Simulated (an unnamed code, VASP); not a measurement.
# Cross-check of TiNi between VASP and the unnamed code, part 2 of 2

Wanted: the spread between two codes on one cell, functional and k mesh. The cell is taken from a series of runs on this material, whose earlier steps may have relaxed, scaled, displaced or heated it; both programs get it as it stands.

VASP 6.6.1 and the unnamed code.

So far: Starting point; VASP: relaxation of cell and atoms, PBEsol, pair 1.

## (3) the unnamed code: relaxation of cell and atoms, PBEsol, pair 1

Level of this step: the unnamed code beside VASP: Kohn-Sham DFT, plane waves, PBEsol (unnamed code).

The unnamed code runs on its default PAW (the set named soft_2) files.

The same cell, functional, mesh and smearing now go to the unnamed code, which takes its cutoff from its data sets.

File input.yaml:

```yaml
crystal:
  lattice:
    - [-2.9696097514, 0.0, 0.0]
    - [0.0, -2.9696097514, -2.9696097514]
    - [0.0, -2.9696097514, 2.9696097514]
  atoms:
    - { symbol: Ti, position: [0.5, 0.0081780667, 0.5081780667] }
    - { symbol: Ti, position: [0.5, 0.4918219333, -0.0081780667] }
    - { symbol: Ni, position: [1.0, 0.5235721209, 0.4764278791] }
    - { symbol: Ni, position: [1.0, -0.0235721209, 0.0235721209] }
kpoints:
  mp_grid: { grid: [14, 10, 10] }
hamiltonian:
  xc: pbesol
scf:
  occupations: { method: methfessel_paxton, width: 0.15 }
output:
  forces: true
  stress: true
  eigenvalues: true
relax:
  adjacent_minimum: "off"
  f_tol: 0.002
  max_steps: 120
  cell: { stress_tol: 0.03 }
```

The run is started by

```
dft run input.yaml --threads 4 --pin off --max-ram 7168MiB --backend cpu --events-out ev --progress --plain --runs-dir out
```

Numbers of over 12 decimals in the logs are rounded to 6 here.

Output:

```text
Engine: dft, aarch64-unknown-linux-gnu
Pseudopotentials: kind: paw
Pseudopotential: Ti, paw, valence charge 12, recommended cutoff 420 eV (normal), Ti.paw
Pseudopotential: Ni, paw, valence charge 18, recommended cutoff 420 eV (normal), Ni.paw
Functional definition: PBEsol
  exchange = pbesol_x
  correlation = pbesol_c
Crystal: 4 atoms, lattice volume = 52.375 Å³
Basis set: ecut = 420 eV, 1021 PW (Γ), exchange–correlation on 40×60×60 points (8 copies of the dense FFT grid, shifted against one another)
Bands: 36, of which v1, the nominal top of the filled ones, is band 30 counted from 1 (29 counted from 0)
Symmetry: 8 space group operations
Space group: Cmmm (ITA 65), of the structure as read, at distance tolerance 3.7e-5 Å
k-points: 248 of 1400
Non-local potential: Ti, projectors of the file, l = 0: 3, l = 1: 2, l = 2: 3, l = 3: 1
Non-local potential: Ni, projectors of the file, l = 0: 3, l = 1: 2, l = 2: 3, l = 3: 1
PAW form: soft (Blöchl's): semilocal exchange-correlation on the pseudo side does not see the compensation charge
PAW frozen core: Ti, regenerated for the run's functional, and the local potential with it (the file was generated under x = pbe(κ = 0.804, μ = 0.219515), c = pbe(β = 0.066725))
PAW frozen core: Ni, regenerated for the run's functional, and the local potential with it (the file was generated under x = pbe(κ = 0.804, μ = 0.219515), c = pbe(β = 0.066725))
PAW one-centre angular grid: Ti, 590 points (default); XC on 64 Gauss nodes
PAW one-centre angular grid: Ni, 590 points (default); XC on 64 Gauss nodes
Initial density: superposition of atomic densities (neutral atoms: chi_scale 0, normalization atom), corrected by the library's trained network
Initial wavefunctions: pseudopotential atomic-orbital guess
Functional: x = pbesol(κ = 0.804, μ = 0.123457), c = pbesol(β = 0.046)
SCF iter   1: F=—  HF=-16559.254401 eV  |F-HF|=—  |Δ(HF+E_count)|=         —  Δρ=2.67e-2  dr2=2.36e-1  ethr=1.77e-3  ⟨swp⟩=3.2  Hψ=26695  notcnv=0
preconditioner: auto → Kerker (q_TF=auto, 2.791 Å⁻¹)  [metal: Δε(μ)=0.001 eV  Ē_g=3.736 eV  σ=0.150 eV  W_gap=0.01  n_scr=18 (ndim 8)  ℏωp=27.2 eV  f_vac=0.000  D(μ)=5.67/eV (n_scr^D=68)]
SCF iter   2: F=—  HF=-16559.229016 eV  |F-HF|=—  |Δ(HF+E_count)|=   2.54e-2  S|Δr|=    0.00e0  Δρ=4.34e-3  dr2=7.19e-3  ethr=3.94e-4  ⟨swp⟩=2.8  Hψ=15260  notcnv=0  defer=3
SCF iter   3: F=—  HF=-16559.227963 eV  |F-HF|=—  |Δ(HF+E_count)|=   1.05e-3  S|Δr|=    0.00e0  Δρ=1.59e-3  dr2=1.09e-3  ethr=1.20e-5  ⟨swp⟩=1.4  Hψ=9133  notcnv=0  defer=3
SCF iter   4: F=—  HF=-16559.227805 eV  |F-HF|=—  |Δ(HF+E_count)|=   1.58e-4  S|Δr|=    0.00e0  Δρ=2.85e-4  dr2=1.78e-5  ethr=1.82e-6  ⟨swp⟩=2.0  Hψ=12904  notcnv=0  defer=3
SCF iter   5: F=—  HF=-16559.227825 eV  |F-HF|=—  |Δ(HF+E_count)|=   2.04e-5  S|Δr|=    0.00e0  Δρ=7.85e-5  dr2=1.73e-6  ethr=2.96e-8  ⟨swp⟩=2.0  Hψ=15182  notcnv=0  defer=3
SCF iter   6: F=—  HF=-16559.227825 eV  |F-HF|=—  |Δ(HF+E_count)|=   3.13e-7  S|Δr|=    0.00e0  Δρ=2.43e-5  dr2=2.90e-7  ethr=2.88e-9  ⟨swp⟩=2.0  Hψ=12795  notcnv=0  defer=3
SCF iter   7: F=-16559.227825 eV  HF=-16559.227825 eV  |F-HF|=1.47e-8  |Δ(HF+E_count)|=   5.37e-9  S|Δr|=    0.00e0  Δρ=6.35e-6  dr2=1.68e-8  ethr=1.67e-10  ⟨swp⟩=4.3  Hψ=31483  notcnv=0
SCF 1 converged in 7 iterations: F = -16559.227825 eV  dr2 = 1.68e-8
  greatest PAW one-centre occupation: 1.001 electrons in one spin orbital (limit 2), on the Ni atom at site 3 (counted from 0), in its partial waves of l = 1
relax step   1: F+E_penalty+E_count = -16559.22782506 eV  Δ(F+E_penalty+E_count) = +0.000e0 eV  max|allowed force component| = 4.691e-2 eV/Å  Δτ_max = 0.0000 Å  P = +0.278 GPa  Ω = 52.375 Å³  (7 SCF iters, dr2 threshold 1.00e-7 eV, accepted)
[...]
relax step   9: F+E_penalty+E_count = -16559.28627838 eV  Δ(F+E_penalty+E_count) = -4.128e-4 eV  max|allowed force component| = 1.955e-4 eV/Å  Δτ_max = 0.0000 Å  P = +0.046 GPa  Ω = 52.249 Å³  stress off target by 1.22e-1 GPa  SCF on the basis re-selected at this cell (its energy is not comparable with the rows above)  (7 SCF iters)
[...]
relax step  10: F+E_penalty+E_count = -16559.28628753 eV  Δ(F+E_penalty+E_count) = -9.145e-6 eV  max|allowed force component| = 9.237e-4 eV/Å  Δτ_max = 0.0002 Å  P = +0.002 GPa  Ω = 52.259 Å³  energy of the carried Pulay correction = -2.727e-6 eV  (4 SCF iters, dr2 threshold 3.70e-8 eV, accepted)
[...]
relax step  11: F+E_penalty+E_count = -16559.28629031 eV  Δ(F+E_penalty+E_count) = -2.785e-6 eV  max|allowed force component| = 9.382e-4 eV/Å  Δτ_max = 0.0000 Å  P = +0.002 GPa  Ω = 52.259 Å³  stress off target by 1.07e-2 GPa  SCF on the basis re-selected at this cell (its energy is not comparable with the rows above)  (5 SCF iters)
basis re-selected at this cell: Δ(F+E_penalty+E_count) = -2.785e-6 eV, ΔP = +0.000 GPa vs the last step (what re-selecting the basis moved, of the pressure what is left beyond the Pulay correction that the steps carried, after the strain that the cell walked since its last selection, with what the two solves' SCF thresholds leave and, on support functions, any second-order correction that the steps lacked; it is no m [...]
SCF converged after 5 iterations
Stability not checked: this state was not tested for a lower state beside it, because cold or Methfessel-Paxton smearing, or corrected tetrahedra, fill the levels in a way that the test cannot read (fill_not_monotonic; see scf.lower_state_search)
Free energy (F): -16559.286290 eV
Harris-Foulkes:  -16559.286290 eV  (|F-HF|=1.46e-11)
Internal energy: -16559.287762 eV  (E = F + TS)
E sigma→0 (E₀):  -16559.286658 eV
Entropy (-TS):   0.001472 eV (0.368 meV/atom)
Fermi energy:    16.662876 eV
Step filling:    the computed levels leave a gap of 0.0008 eV = 0.0 smearing widths at the electron count; against every level under it full and every level over it empty, smearing changes F+E_penalty+E_count by +0.428 meV and its σ→0 estimate by +0.060 meV
--- Per-component energies (eV) ---
  E_band       = -874.835317
  E_kinetic    = 1115.056887
  E_local      = -9124.139138  (includes V_loc(G=0)·N_el)
  E_nonlocal   = 1284.395301
  E_hartree    = 3848.333337
  E_xc         = -365.457498
  E_vxc        = -465.784941  (∫ρ·V_xc dr)
  E_paw        = -5230.751484  (= ΣΔE_a)
  E_vpaw       = -1381.031486  (= ΣTr[D̂ρ^β])
  E_aug_tail   = 0.001246  (compensation charges beyond the density's cutoff)
  E_ewald      = -8087.399758
  E_core_change = 0.673346  (= ΣΔE_core)
  E_smearing   = 0.001472  (= −TS)
  E_closure    = 0.000000  (closes the sum)
  Σ components = -16559.286290   (vs F -16559.286290, Δ=0.00e0)
--- Forces (eV/Å), atoms counted from 1 ---
  atom   1  Ti     0.00000000     0.00093820     0.00000000
  atom   2  Ti     0.00000000    -0.00093820     0.00000000
  atom   3  Ni     0.00000000     0.00000000    -0.00015209
  atom   4  Ni     0.00000000     0.00000000     0.00015209
  max |Σ_I F_I| component: 2.71e-20 eV/Å
--- Stress (GPa, compression-positive) ---
       -0.001626       0.000000       0.000000
        0.000000       0.010656       0.000000
        0.000000       0.000000      -0.002040
  P = ⅓ Tr σ = 0.0023 GPa (0.023 kbar)
--- Band table (eV; the first three rows and the last of 248) ---
  k-point 0: bands = [... 26 lower, 15.1769, 15.6564, 16.7818, 16.8893, 16.9262, 17.2072, 17.2201, 19.0526, ... 2 higher]
  k-point 1: bands = [... 26 lower, 15.0677, 15.5563, 16.6220, 16.8440, 16.9191, 17.2002, 17.2960, 19.0219, ... 2 higher]
  k-point 2: bands = [... 26 lower, 14.8942, 15.2535, 16.3222, 16.7632, 17.0143, 17.2044, 17.2907, 18.9137, ... 2 higher]
  k-point 247: bands = [... 26 lower, 16.0672, 16.0850, 17.1417, 17.1669, 17.4338, 17.4632, 17.9137, 17.9544, ... 2 higher]
--- Relaxed structure (9 steps of the walk, 8 accepted, 2 SCFs on fresh bases) ---
  F+E_penalty+E_count = -16559.28629031 eV   max|allowed force component| = 9.382e-4 eV/Å   (the final SCF, on the basis selected at the relaxed cell)
  cell:  # Å, volume = 52.2594 Å³
    - [-2.833158, 0.0, 0.0]
    - [0.0, -2.963949, -3.111667]
    - [0.0, -2.963949, 3.111667]
  atoms:
    - { symbol: Ti, position: [0.5, 0.016850, 0.516850] }
    - { symbol: Ti, position: [0.5, 0.483150, -0.016850] }
    - { symbol: Ni, position: [1.0, 0.536202, 0.463798] }
    - { symbol: Ni, position: [1.0, -0.036202, 0.036202] }
```

The job ended after 62 s (4 threads of Arm Neoverse V2, shared host; peak memory 0.66 GiB).

In the SCF lines HF is the Harris–Foulkes energy and dr2 the Hartree energy of the density residual, in eV; the loop may stop once dr2 is under the threshold and the program's other checks hold. Hψ counts applications of the Hamiltonian.

## (4) Comparison

Known differences besides the potentials themselves: the data sets hold 60 valence electrons in the unnamed code (on its default PAW (the set named soft_2) files) and 44 in VASP; the cutoff is 420 eV in the unnamed code and 600 eV in VASP; the unnamed code makes its cores anew for this functional, VASP keeps those of its PBE data sets; the unnamed code adds a Pulay correction to the stress that steers its cell, VASP none. Total energies have different zeros and are not compared.

Compared:

| quantity | unnamed code | VASP | difference |
| --- | --- | --- | --- |
| volume (Å³) | 52.26 | 52.20 | +0.11 % |
| edge a after relaxation, in the typed setting (Å) | 2.833 | 2.832 | +0.03 % |
| edge b after relaxation, in the typed setting (Å) | 4.297 | 4.296 | +0.04 % |

## (5) VASP: relaxation of cell and atoms, PBEsol, pair 2

The relaxed volume is the usual yardstick between codes: in a stiff, nearly cubic crystal its relative difference is about their pressure difference at one cell divided by the bulk modulus.

File INCAR:

```
SYSTEM = TiNi
PREC = Accurate
ENCUT = 600
EDIFF = 1E-07
NELM = 120
ISMEAR = 1
SIGMA = 0.15
LREAL = .FALSE.
ALGO = Normal
GGA = PS
NBANDS = 28
LASPH = .TRUE.
LORBIT = 11
LWAVE = .FALSE.
LCHARG = .FALSE.
ISIF = 3
IBRION = 2
NSW = 80
EDIFFG = -0.005
GGA_COMPAT = .FALSE.
NELMIN = 4
KPAR = 2
```

File POSCAR:

```
TiNi
1.0
   -2.9696100000      0.0000000000      0.0000000000
    0.0000000000     -2.9696100000     -2.9696100000
    0.0000000000     -2.9696100000      2.9696100000
Ti Ni
2 2
Direct
    0.5000000000      0.9884345082      0.5000000000
    0.5000000000      0.5115654918      0.0000000000
    0.0000000000      0.4666639727      0.5000000000
    0.0000000000      0.0333360273      0.0000000000
```

File KPOINTS:

```
Automatic mesh
0
Gamma
14 10 10
0 0 0
```

Potentials, in the order of the species: Ti_sv and Ni (PBE family, release 64).

The run is started by

```
mpirun -np 2 vasp_std
```

Output:

```text
[banner, memory and clock lines left out]
running    2 mpi-ranks, on    1 nodes
[...]
[... a notice as in an earlier step ...]

 LDA part: xc-table for (Slater+PW92), standard interpolation
 POSCAR, INCAR and KPOINTS ok, starting setup
[...]
entering main loop
       N       E                     dE             d eps       ncg     rms          rms(c)
DAV:   1     0.448229949912E+03    0.44823E+03   -0.23347E+04 16128   0.232E+03
DAV:   2     0.146803592566E+02   -0.43355E+03   -0.42575E+03 16164   0.534E+02
DAV:   3    -0.314078499070E+02   -0.46088E+02   -0.45032E+02 26356   0.168E+02
DAV:   4    -0.355148050059E+02   -0.41070E+01   -0.40604E+01 24504   0.421E+01
[...]
DAV:  15    -0.304226715993E+02   -0.84529E-06   -0.27484E-05 21340   0.649E-02    0.139E-02
DAV:  16    -0.304226701268E+02    0.14725E-05   -0.95680E-06 20980   0.408E-02    0.209E-03
DAV:  17    -0.304226701753E+02   -0.48500E-07   -0.39425E-07 18216   0.571E-03
   1 F= -.30422670E+02 E0= -.30422331E+02  d E =-.304227E+02
[... from here on, the cycles between the ionic steps are left out ...]
   2 F= -.30431875E+02 E0= -.30431121E+02  d E =-.920476E-02
  17 F= -.30544186E+02 E0= -.30543389E+02  d E =-.748774E-03
  18 F= -.30544339E+02 E0= -.30543566E+02  d E =-.152673E-03
  19 F= -.30544476E+02 E0= -.30543772E+02  d E =-.290396E-03
  20 F= -.30544466E+02 E0= -.30543778E+02  d E =0.104145E-04
  21 F= -.30544485E+02 E0= -.30543787E+02  d E =-.915414E-05
  22 F= -.30544485E+02 E0= -.30543786E+02  d E =-.889529E-05
  23 F= -.30544482E+02 E0= -.30543780E+02  d E =-.603156E-05
  24 F= -.30544484E+02 E0= -.30543784E+02  d E =-.773536E-05
  25 F= -.30544485E+02 E0= -.30543785E+02  d E =-.851996E-05
  26 F= -.30544485E+02 E0= -.30543786E+02  d E =-.871389E-05
  27 F= -.30544491E+02 E0= -.30543796E+02  d E =-.616711E-05
 trial-energy change:   -0.000006  1 .order   -0.000006   -0.000009   -0.000004
 step:   1.9946(harm=  1.9946)  dis= 0.00037  next Energy=   -30.544493 (dE=-0.761E-05)
 reached required accuracy - stopping structural energy minimisation
```

Parts of OUTCAR (step 5):

```text
  Total       -0.0066866     -0.0009089     -0.0009089      0.0000000     -0.0018888      0.0000000
  in kB       -0.2065034     -0.0280714     -0.0280714      0.0000000     -0.0583311      0.0000000
  external PRESSURE =      -0.0875487 kB  Pullay stress =       0.0000000 kB

 POSITION                                       TOTAL-FORCE (eV/Angst)
 -----------------------------------------------------------------------------------
     -1.34846     -4.61554     -1.64772         0.000000      0.001926      0.001926
     -1.34846     -1.72953     -1.72953         0.000000     -0.001926     -0.001926
      0.00000     -2.88378      0.08405         0.000000      0.002295      0.002295
      0.00000     -0.22052     -0.22052         0.000000     -0.002295     -0.002295
 -----------------------------------------------------------------------------------
    total drift:                               -0.000000     -0.000000     -0.000000

  FREE ENERGIE OF THE ION-ELECTRON SYSTEM (eV)
  ---------------------------------------------------
  free  energy   TOTEN  =       -30.5444912129 eV

  energy  without entropy=      -30.5424070644  energy(sigma->0) =      -30.54379650

[... 1 part as in an earlier step ...]

[... 3 further parts left out ...]
[key lines of the parts left out:]
E-fermi :   9.6634
```

## (6) the unnamed code: relaxation of cell and atoms, PBEsol, pair 2

The same cell, functional, mesh and smearing now go to the unnamed code, which takes its cutoff from its data sets.

The cell is taken from a series of runs on this material, whose earlier steps may have relaxed, scaled, displaced or heated it; both programs get it as it stands.

input.yaml, the sections that differ from step 3:

```yaml
crystal:
  lattice:
    - [-2.9696097514, 0.0, 0.0]
    - [0.0, -2.9696097514, -2.9696097514]
    - [0.0, -2.9696097514, 2.9696097514]
  atoms:
    - { symbol: Ti, position: [0.5, -0.0115655328, 0.5] }
    - { symbol: Ti, position: [0.5, 0.5115655328, 0.0] }
    - { symbol: Ni, position: [1.0, 0.466663987, 0.5] }
    - { symbol: Ni, position: [1.0, 0.033336013, 0.0] }
# kpoints, hamiltonian, scf, output, relax: as in step 3
```

The run is started by

```
dft run input.yaml --threads 4 --pin off --max-ram 7168MiB --backend cpu --events-out ev --progress --plain --runs-dir out
```

Output:

```text
[...]
Crystal: 4 atoms, lattice volume = 52.375 Å³
Basis set: ecut = 420 eV, 1021 PW (Γ), exchange–correlation on 40×60×60 points (8 copies of the dense FFT grid, shifted against one another)
Bands: 36, of which v1, the nominal top of the filled ones, is band 30 counted from 1 (29 counted from 0)
Symmetry: 8 space group operations
[...]
k-points: 288 of 1400
[...]
--- Relaxed structure (13 steps of the walk, 13 accepted, 2 SCFs on fresh bases) ---
[...]
cell:  # Å, volume = 51.9242 Å³
    - [-2.696261, 0, 0]
    - [0, -3.242307, -3.242307]
    - [0, -2.969776, 2.969776]
  atoms:
    - { symbol: Ti, position: [0.5, -0.033942, 0.5] }
    - { symbol: Ti, position: [0.5, 0.533942, 0.0] }
    - { symbol: Ni, position: [1.0, 0.431333, 0.5] }
    - { symbol: Ni, position: [1.0, 0.068667, 1.3877787807814457e-17] }
[key lines of the parts left out:]
SCF converged after 5 iterations
Free energy (F): -16559.355250 eV
Fermi energy:    16.706058 eV
P = ⅓ Tr σ = 0.0000 GPa (0.000 kbar)
```

Run time: 1.8 min. Hardware: 4 threads of Arm Neoverse V2, shared host; peak memory 0.7 GiB.

## (7) Differences

What differs besides the data sets and the points named for the pairs above, as far as they apply: the data sets hold 60 valence electrons in the unnamed code (on its default PAW (the set named soft_2) files) and 44 in VASP. Total energies have different zeros and are not compared.

The two programs side by side:

| quantity | unnamed code | VASP | difference |
| --- | --- | --- | --- |
| volume (Å³) | 51.92 | 51.88 | +0.09 % |
| edge a after relaxation, in the typed setting (Å) | 2.696 | 2.697 | -0.02 % |
| edge b after relaxation, in the typed setting (Å) | 4.585 | 4.583 | +0.05 % |
| edge c after relaxation, in the typed setting (Å) | 4.200 | 4.197 | +0.07 % |

## (8) Summary of results

```json
{
  "difference in volume (relaxation of cell and atoms, PBEsol, pair 1)": "0.11 %",
  "difference in volume (relaxation of cell and atoms, PBEsol, pair 2)": "0.088 %"
}
```

The difference in volume is 0.11 % (relaxation of cell and atoms, PBEsol, pair 1), within the 1.2 % picked in this series as the mark of a large difference, as far as the stopping tolerances let one tell. The data sets hold unlike numbers of valence electrons (60 in the unnamed code and 44 in VASP), so part of the differences may come from the potentials. How closely two codes agree says nothing of how well the functional describes the real material.

[Lines on the potential files, build, host, timing and source positions are cut from VASP's logs without a mark.]

[Logs are printed without paths, hosts, clocks, repeated set-up lines and the standing remarks that a program may print on its own settings, such as how far it seeks lower states.]

[Hosts, paths, dates, database ids (printed as entryN), source tags and the programs' standing remarks are cut or masked in the printed files.]

[VASP runs that did not converge can be left out without a line of their own.]
